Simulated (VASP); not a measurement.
# CrB (Cmcm) in VASP: notebook

Runs on CrB. Level: PBEsol. Tasks: relaxation of cell and atoms, single point.

All numbers are computed with VASP 6.6.1; they aren't measurements. Logs are shortened: lines on timing, memory, paths and dates and some standing lists are left out, and cuts for length are marked.

## (1) The structure

Symmetry: Cmcm, No. 63, orthorhombic system. The conventional cell has a = 2.893 Å, b = 7.774 Å, c = 2.894 Å, α = 90.00°, β = 90.00°, γ = 90.00°. Around Cr (site symmetry m2m) lie 7 B at 2.14 to 2.25 Å. B (site symmetry m2m) has 2 B at 1.77 Å as nearest neighbours.

## (2) Relaxation of cell and atoms, PBEsol

The input, INCAR:

```
SYSTEM = CrB
  PREC = Accurate
  ENCUT = 600
  EDIFF = 1E-7
  ISMEAR = 0
  SIGMA = 0.1
  LREAL = .False.
  LASPH = .True.
  NELM = 100
  ALGO = Normal
  ISIF = 3
  LWAVE = .False.
  LCHARG = .False.
  GGA = PS
  IBRION = 2
  NSW = 100
  EDIFFG = -0.005
```

The input, KPOINTS:

```
Automatic mesh
0
Gamma
  16 16 14
  0 0 0
```

The input, POSCAR:

```
CrB
1.0
    1.4467341030     -3.8871236836      0.0000000000
    1.4467341030      3.8871236836      0.0000000000
    0.0000000000      0.0000000000      2.8937981330
Cr B
2 2
Direct
    0.8545485171      0.1454514829      0.7500000000
    0.1454514829      0.8545485171      0.2500000000
    0.5652329436      0.4347670564      0.7500000000
    0.4347670564      0.5652329436      0.2500000000
```

Potentials or basis: VASP PAW PBE potentials, release 64 (Cr_pv, B).

Run with:

```console
> cat potpaw_PBE.64/Cr_pv/POTCAR potpaw_PBE.64/B/POTCAR > POTCAR
> mpirun -np 1 vasp_std > vasp.out
```

OUTCAR:

```text
SYSTEM = CrB
   PREC = Accurate
   ENCUT = 600
   EDIFF = 1E-7
   ISMEAR = 0
   LREAL = .False.
   LASPH = .True.
   NELM = 100
   ISIF = 3
   GGA = PS
   IBRION = 2
   NSW = 100
   EDIFFG = -0.005

 ion  position               nearest neighbor table
   1  0.855  0.145  0.750-   4 2.14   4 2.14   4 2.14   4 2.14   3 2.19   3 2.19   3 2.25   2 2.61
                             2 2.61   2 2.61   2 2.61   2 2.68   2 2.68
   2  0.145  0.855  0.250-   3 2.14   3 2.14   3 2.14   3 2.14   4 2.19   4 2.19   4 2.25   1 2.61
                             1 2.61   1 2.61   1 2.61   1 2.68   1 2.68
   3  0.565  0.435  0.750-   4 1.77   4 1.77   2 2.14   2 2.14   2 2.14   2 2.14   1 2.19   1 2.19
                             1 2.25
   4  0.435  0.565  0.250-   3 1.77   3 1.77   1 2.14   1 2.14   1 2.14   1 2.14   2 2.19   2 2.19
                             2 2.25

  LATTYP: Found a base centered orthorhombic cell.
 ALAT       =     2.8934682060
 B/A-ratio  =     2.6868266087
 C/A-ratio  =     1.0001140248

  Lattice vectors:

 A1 = (   1.4467341030,  -3.8871236836,   0.0000000000)
 A2 = (   1.4467341030,   3.8871236836,   0.0000000000)
 A3 = (   0.0000000000,   0.0000000000,   2.8937981330)

Analysis of symmetry for initial positions (statically):
=====================================================================
 Subroutine PRICEL returns:
 Original cell was already a primitive cell.

 Routine SETGRP: Setting up the symmetry group for a
 base centered orthorhombic supercell.

 Subroutine GETGRP returns: Found  8 space group operations
 (whereof  4 operations were pure point group operations)
 out of a pool of  8 trial point group operations.

The static configuration has the point symmetry C_2h.
 The point group associated with its full space group is D_2h.

Analysis of symmetry for dynamics (positions and initial velocities):
=====================================================================
 Subroutine PRICEL returns:
 Original cell was already a primitive cell.

 Routine SETGRP: Setting up the symmetry group for a
 base centered orthorhombic supercell.

 Subroutine GETGRP returns: Found  8 space group operations
 (whereof  4 operations were pure point group operations)
 out of a pool of  8 trial point group operations.

The dynamic configuration has the point symmetry C_2h.
 The point group associated with its full space group is D_2h.

 Subroutine INISYM returns: Found  8 space group operations
 (whereof  4 operations are pure point group operations),
 and found     1 'primitive' translations

----------------------------------------------------------------------------------------

                                     Primitive cell

  volume of cell :      32.5473

  direct lattice vectors                    reciprocal lattice vectors
     1.446734103 -3.887123684  0.000000000     0.345606009 -0.128629815  0.000000000
     1.446734103  3.887123684  0.000000000     0.345606009  0.128629815  0.000000000
     0.000000000  0.000000000  2.893798133     0.000000000  0.000000000  0.345566606

  length of vectors
     4.147622222  4.147622222  2.893798133     0.368767058  0.368767058  0.345566606

  position of ions in fractional coordinates (direct lattice)
     0.854548517  0.145451483  0.750000000
     0.145451483  0.854548517  0.250000000
     0.565232944  0.434767056  0.750000000
     0.434767056  0.565232944  0.250000000

  ion indices of the primitive-cell ions
   primitive index   ion index
                 1           1
                 2           2
                 3           3
                 4           4

----------------------------------------------------------------------------------------

 KPOINTS: Automatic mesh

Automatic generation of k-mesh.
 Grid dimensions read from file:
 generate k-points for:   16   16   14

 Generating k-lattice:

  Cartesian coordinates                     Fractional coordinates (reciprocal lattice)
     0.021600376 -0.008039363  0.000000000     0.062500000 -0.000000000  0.000000000
     0.021600376  0.008039363  0.000000000    -0.000000000  0.062500000  0.000000000
     0.000000000  0.000000000  0.024683329     0.000000000  0.000000000  0.071428571

  Length of vectors
     0.023047941  0.023047941  0.024683329

  Shift w.r.t. Gamma in fractional coordinates (k-lattice)
     0.000000000  0.000000000  0.000000000

 Subroutine IBZKPT returns following result:
 ===========================================

 Found    584 irreducible k-points:

 Following reciprocal coordinates:
            Coordinates               Weight
  0.000000  0.000000  0.000000      1.000000
  0.062500  0.000000  0.000000      4.000000
  0.125000  0.000000  0.000000      4.000000
  0.187500  0.000000  0.000000      4.000000
  0.250000  0.000000  0.000000      4.000000
  0.312500  0.000000  0.000000      4.000000
[... 16 lines left out ...]
 -0.125000  0.062500  0.000000      4.000000
 -0.062500  0.062500  0.000000      2.000000
 [... further k-points ...]
   k-points           NKPTS =    584   k-points in BZ     NKDIM =    584   number of bands    NBANDS=     19
   number of dos      NEDOS =    301   number of ions     NIONS =      4
   total plane-waves  NPLWV =  31104
   dimension x,y,z NGX =    36 NGY =   36 NGZ =   24
   dimension x,y,z NGXF=    72 NGYF=   72 NGZF=   48
   ions per type =               2   2
   NGX,Y,Z   is equivalent  to a cutoff of  14.43, 14.43, 13.79 a.u.
   NGXF,Y,Z  is equivalent  to a cutoff of  28.86, 28.86, 27.58 a.u.
 SYSTEM =  CrB
   PREC   = accura    normal or accurate (medium, high low for compatibility)
   ISTART =      0    job   : 0-new  1-cont  2-samecut
   ICHARG =      2    charge: 1-file 2-atom 10-const
   ISPIN  =      1    spin polarized calculation?
   LNONCOLLINEAR =      F non collinear calculations
   LSORBIT =      F    spin-orbit coupling
   LASPH  =      T    aspherical Exc in radial PAW
   ENCUT  =  600.0 eV  44.10 Ry    6.64 a.u.   8.28  8.28  5.78*2*pi/ulx,y,z
   NELM   =    100;   NELMIN=  2; NELMDL= -5     # of ELM steps
   EDIFF  = 0.1E-06   stopping-criterion for ELM
   LREAL  =      F    real-space projection
   EDIFFG = -.5E-02   stopping-criterion for IOM
   NSW    =    100    number of steps for IOM
   IBRION =      2    ionic relax: 0-MD 1-quasi-New 2-CG
   NFREE  =      1    steps in history (QN), initial steepest desc. (CG)
   ISIF   =      3    stress and relaxation
   ISYM   =      2    0-nonsym 1-usesym 2-fastsym
   POTIM  = 0.5000    time-step for ionic-motion
   TEBEG  =    0.0;   TEEND  =   0.0 temperature during run
   PSTRESS=    0.0 pullay stress
   NELECT =      30.0000    total number of electrons
   NUPDOWN=      -1.0000    fix difference up-down
   EMIN   =  10.00;   EMAX   =-10.00  energy-range for DOS
   EFERMI =   0.00;   METHOD = LEGACY
   ISMEAR =     0;   SIGMA  =   0.10  broadening in eV -4-tet -1-fermi 0-gaus
   EFERMI_NEDOS =   21; number of points for ismear=-14 and -15
   IALGO  =     38    algorithm
   IMIX   =      4    mixing-type and parameters
     AMIX     =   0.40;   BMIX     =  1.00
     AMIX_MAG =   1.60;   BMIX_MAG =  1.00
  volume/ion in A,a.u.               =       8.14        54.91
  Fermi-wavevector in a.u.,A,eV,Ry     =   1.593224  3.010757 34.536517  2.538362
  Thomas-Fermi vector in A             =   2.691487
   LORBIT       =      0    0 simple, 1 ext, 2 COOP (PROOUT), +10 PAW based schemes
   GGA     = PS    functional components
   LHFCALC =     F    Hartree Fock is set to
   AEXX    =    0.0000 exact exchange contribution
   IVDW    =     0    specifies the selected vdW correction
   LEPSILON=     F    determine dielectric tensor
   LRPA    =     F    only Hartree local field effects (RPA)
 conjugate gradient relaxation of ions
 non-spin polarized calculation
 Gauss-broadening in eV      SIGMA  =   0.10
  energy-cutoff  :      600.00
  volume of cell :       32.55
 maximum number of plane-waves:      1106
 NGX is ok and might be reduce to    36
   NGX = 17   NGY = 17   NGZ = 11

--------------------------------------- Ionic step        1  -------------------------------------------

 number of electron      29.9999994 magnetization

 Free energy of the ion-electron system (eV)
  ---------------------------------------------------
  ext. energy  EPLUGINS =         0.00000000
  ---------------------------------------------------
  free energy    TOTEN  =       -36.87589573 eV

  energy without entropy =      -36.86294057  energy(sigma->0) =      -36.86941815

------------------------ aborting loop because EDIFF is reached ----------------------------------------

  FORCE on cell =-STRESS in cart. coord.  units (eV):
  Direction    XX          YY          ZZ          XY          YZ          ZX
  --------------------------------------------------------------------------------------
  -------------------------------------------------------------------------------------
  Total       -0.0440220     -0.0269860     -0.0173443      0.0000000      0.0000000      0.0000000
  in kB       -2.1670315     -1.3284155     -0.8537920      0.0000000      0.0000000      0.0000000
  external PRESSURE =      -1.4497463 kB  Pullay stress =       0.0000000 kB

 VOLUME and BASIS-vectors are now :
 -----------------------------------------------------------------------------
  energy-cutoff  :      600.00
  volume of cell :       32.55
      direct lattice vectors                 reciprocal lattice vectors
     1.446734103 -3.887123684  0.000000000     0.345606009 -0.128629815  0.000000000
     1.446734103  3.887123684  0.000000000     0.345606009  0.128629815  0.000000000
     0.000000000  0.000000000  2.893798133     0.000000000  0.000000000  0.345566606
[... 39 lines left out ...]
 POSITION                                       TOTAL-FORCE (eV/Angst)
 -----------------------------------------------------------------------------------
      1.44597     -2.75454      2.16989         0.000000     -0.002844     -0.000000
      1.44597      2.75454      0.72330         0.000000      0.002844     -0.000000
      1.44597     -0.50745      2.16989         0.000000      0.002651      0.000000
      1.44597      0.50745      0.72330         0.000000     -0.002651      0.000000
 -----------------------------------------------------------------------------------
    total drift:                                0.000000      0.000000     -0.000000

  FREE ENERGIE OF THE ION-ELECTRON SYSTEM (eV)
  ---------------------------------------------------
  free  energy   TOTEN  =       -36.8759160680 eV

  energy  without entropy=      -36.8629864718  energy(sigma->0) =      -36.86945127

--------------------------------------- Ionic step        3  -------------------------------------------

 number of electron      29.9999994 magnetization

 Free energy of the ion-electron system (eV)
  ---------------------------------------------------
  ext. energy  EPLUGINS =         0.00000000
  ---------------------------------------------------
  free energy    TOTEN  =       -36.87592256 eV

  energy without entropy =      -36.86298451  energy(sigma->0) =      -36.86945354

 E-fermi :  11.2286     XC(G=0): -13.9060

 val. band max:       11.2281068050   @ k =  -0.4375   0.3750   0.2143
 cond. band min:      11.2299429383   @ k =   0.5000   0.3125   0.2143
 fundamental gap:      0.0018361333
 Fermi energy:        11.2285832565

 k-point     1 :       0.0000    0.0000    0.0000
  band No.  band energies     occupation
      1     -32.2318      2.00000
      2     -32.0419      2.00000
      3     -32.0268      2.00000
      4     -31.8913      2.00000
      5     -31.7961      2.00000
      6     -31.7717      2.00000
[... 11 lines left out ...]
     18      11.9018      0.00000
     19      12.3826      0.00000
[... 485 lines left out ...]
 k-point    24 :      -0.0625    0.0625    0.0000
  band No.  band energies     occupation
      1     -32.2276      2.00000
      2     -32.0400      2.00000
      3     -32.0287      2.00000
      4     -31.8894      2.00000
      5     -31.7980      2.00000
      6     -31.7763      2.00000
[... 11 lines left out ...]
     18      11.8646      0.00000
     19      12.4559      0.00000

 [... further k-points ...]
[... 5 lines left out ...]
  --------------------------------------------------------------------------------------
  -------------------------------------------------------------------------------------
  Total        0.0018092      0.0172811      0.0171969      0.0000000      0.0000000      0.0000000
  in kB        0.0891256      0.8512885      0.8471416      0.0000000      0.0000000      0.0000000
  external PRESSURE =       0.5958519 kB  Pullay stress =       0.0000000 kB

 VOLUME and BASIS-vectors are now :
 -----------------------------------------------------------------------------
  energy-cutoff  :      600.00
  volume of cell :       32.52
      direct lattice vectors                 reciprocal lattice vectors
     1.446219015 -3.886275305  0.000000000     0.345729101 -0.128657895  0.000000000
     1.446219015  3.886275305  0.000000000     0.345729101  0.128657895  0.000000000
     0.000000000  0.000000000  2.893392206     0.000000000  0.000000000  0.345615087

 POSITION                                       TOTAL-FORCE (eV/Angst)
 -----------------------------------------------------------------------------------
      1.44622     -2.75514      2.17004         0.000000      0.004530      0.000000
      1.44622      2.75514      0.72335         0.000000     -0.004530     -0.000000
      1.44622     -0.50735      2.17004         0.000000     -0.001512     -0.000000
      1.44622      0.50735      0.72335         0.000000      0.001512     -0.000000
 -----------------------------------------------------------------------------------
    total drift:                                0.000000      0.000000      0.000000

  FREE ENERGIE OF THE ION-ELECTRON SYSTEM (eV)
  ---------------------------------------------------
  free  energy   TOTEN  =       -36.8759225644 eV

  energy  without entropy=      -36.8629845122  energy(sigma->0) =      -36.86945354

 reached required accuracy - stopping structural energy minimisation
```

Run time: 8.5 min. Hardware: 1 thread of AMD EPYC 9R45 (Zen 5), shared host; peak memory 0.49 GiB.

Results:

```yaml
Free_energy: -36.8759 eV
Relaxed_volume: 8.13 Å³/atom
Relaxed_cell: a = 4.147 Å, b = 4.147 Å, c = 2.893 Å, α = 90.00°, β = 90.00°, γ = 139.18°
Space_group_after_relaxing_to_0.05_Å: Cmcm (No. 63)
Energy_gained_by_relaxing: 0.0 meV/atom
Ionic_steps: 3
Pressure_after_relaxing: 0.1 GPa
Largest_force_after_relaxing: 0.005 eV/Å
Band_gap_on_the_k_mesh: none (metal or under the smearing width)
```

Forces on the atoms (eV/Å):
```
Cr   0.000  0.005  0.000
Cr   0.000 -0.005  0.000
B    0.000 -0.002  0.000
B    0.000  0.002  0.000
```

Final structure:
```yaml
crystal:
  lattice:
    - [1.44622, -3.88628, 0.00000]
    - [1.44622, 3.88628, 0.00000]
    - [0.00000, 0.00000, 2.89339]
  atoms:
    - { symbol: Cr, position: [0.85447, 0.14553, 0.75000] }
    - { symbol: Cr, position: [0.14553, 0.85447, 0.25000] }
    - { symbol: B, position: [0.56527, 0.43473, 0.75000] }
    - { symbol: B, position: [0.43473, 0.56527, 0.25000] }
```

Levels at points of the mesh, in eV from the Fermi level:
| k point | band 13 | band 14 | band 15 | band 16 | band 17 | band 18 |
| --- | --- | --- | --- | --- | --- | --- |
| (0.00, 0.00, 0.00) | -1.90 | -0.80 | -0.29 | -0.13 | 0.40 | 0.67 |
| (0.50, 0.00, 0.00) | -2.18 | -1.63 | -0.38 | -0.16 | 0.82 | 0.90 |
| (0.50, 0.50, 0.00) | -2.24 | -0.64 | -0.30 | 0.43 | 0.80 | 0.92 |
| (0.00, 0.00, 0.50) | -2.89 | -2.89 | 0.91 | 0.91 | 1.11 | 1.11 |
| (0.50, 0.00, 0.50) | -2.48 | -2.48 | 1.01 | 1.01 | 1.11 | 1.11 |
| (0.50, 0.50, 0.50) | -2.12 | -2.12 | -0.66 | -0.66 | 0.36 | 0.36 |

Caveat: the PAW data sets were made with another functional, which shifts forces and pressure a little. Spin polarisation is off, so any magnetic state and its effect on volume and gap are missing.

(Part 1 of 2 ends here.)
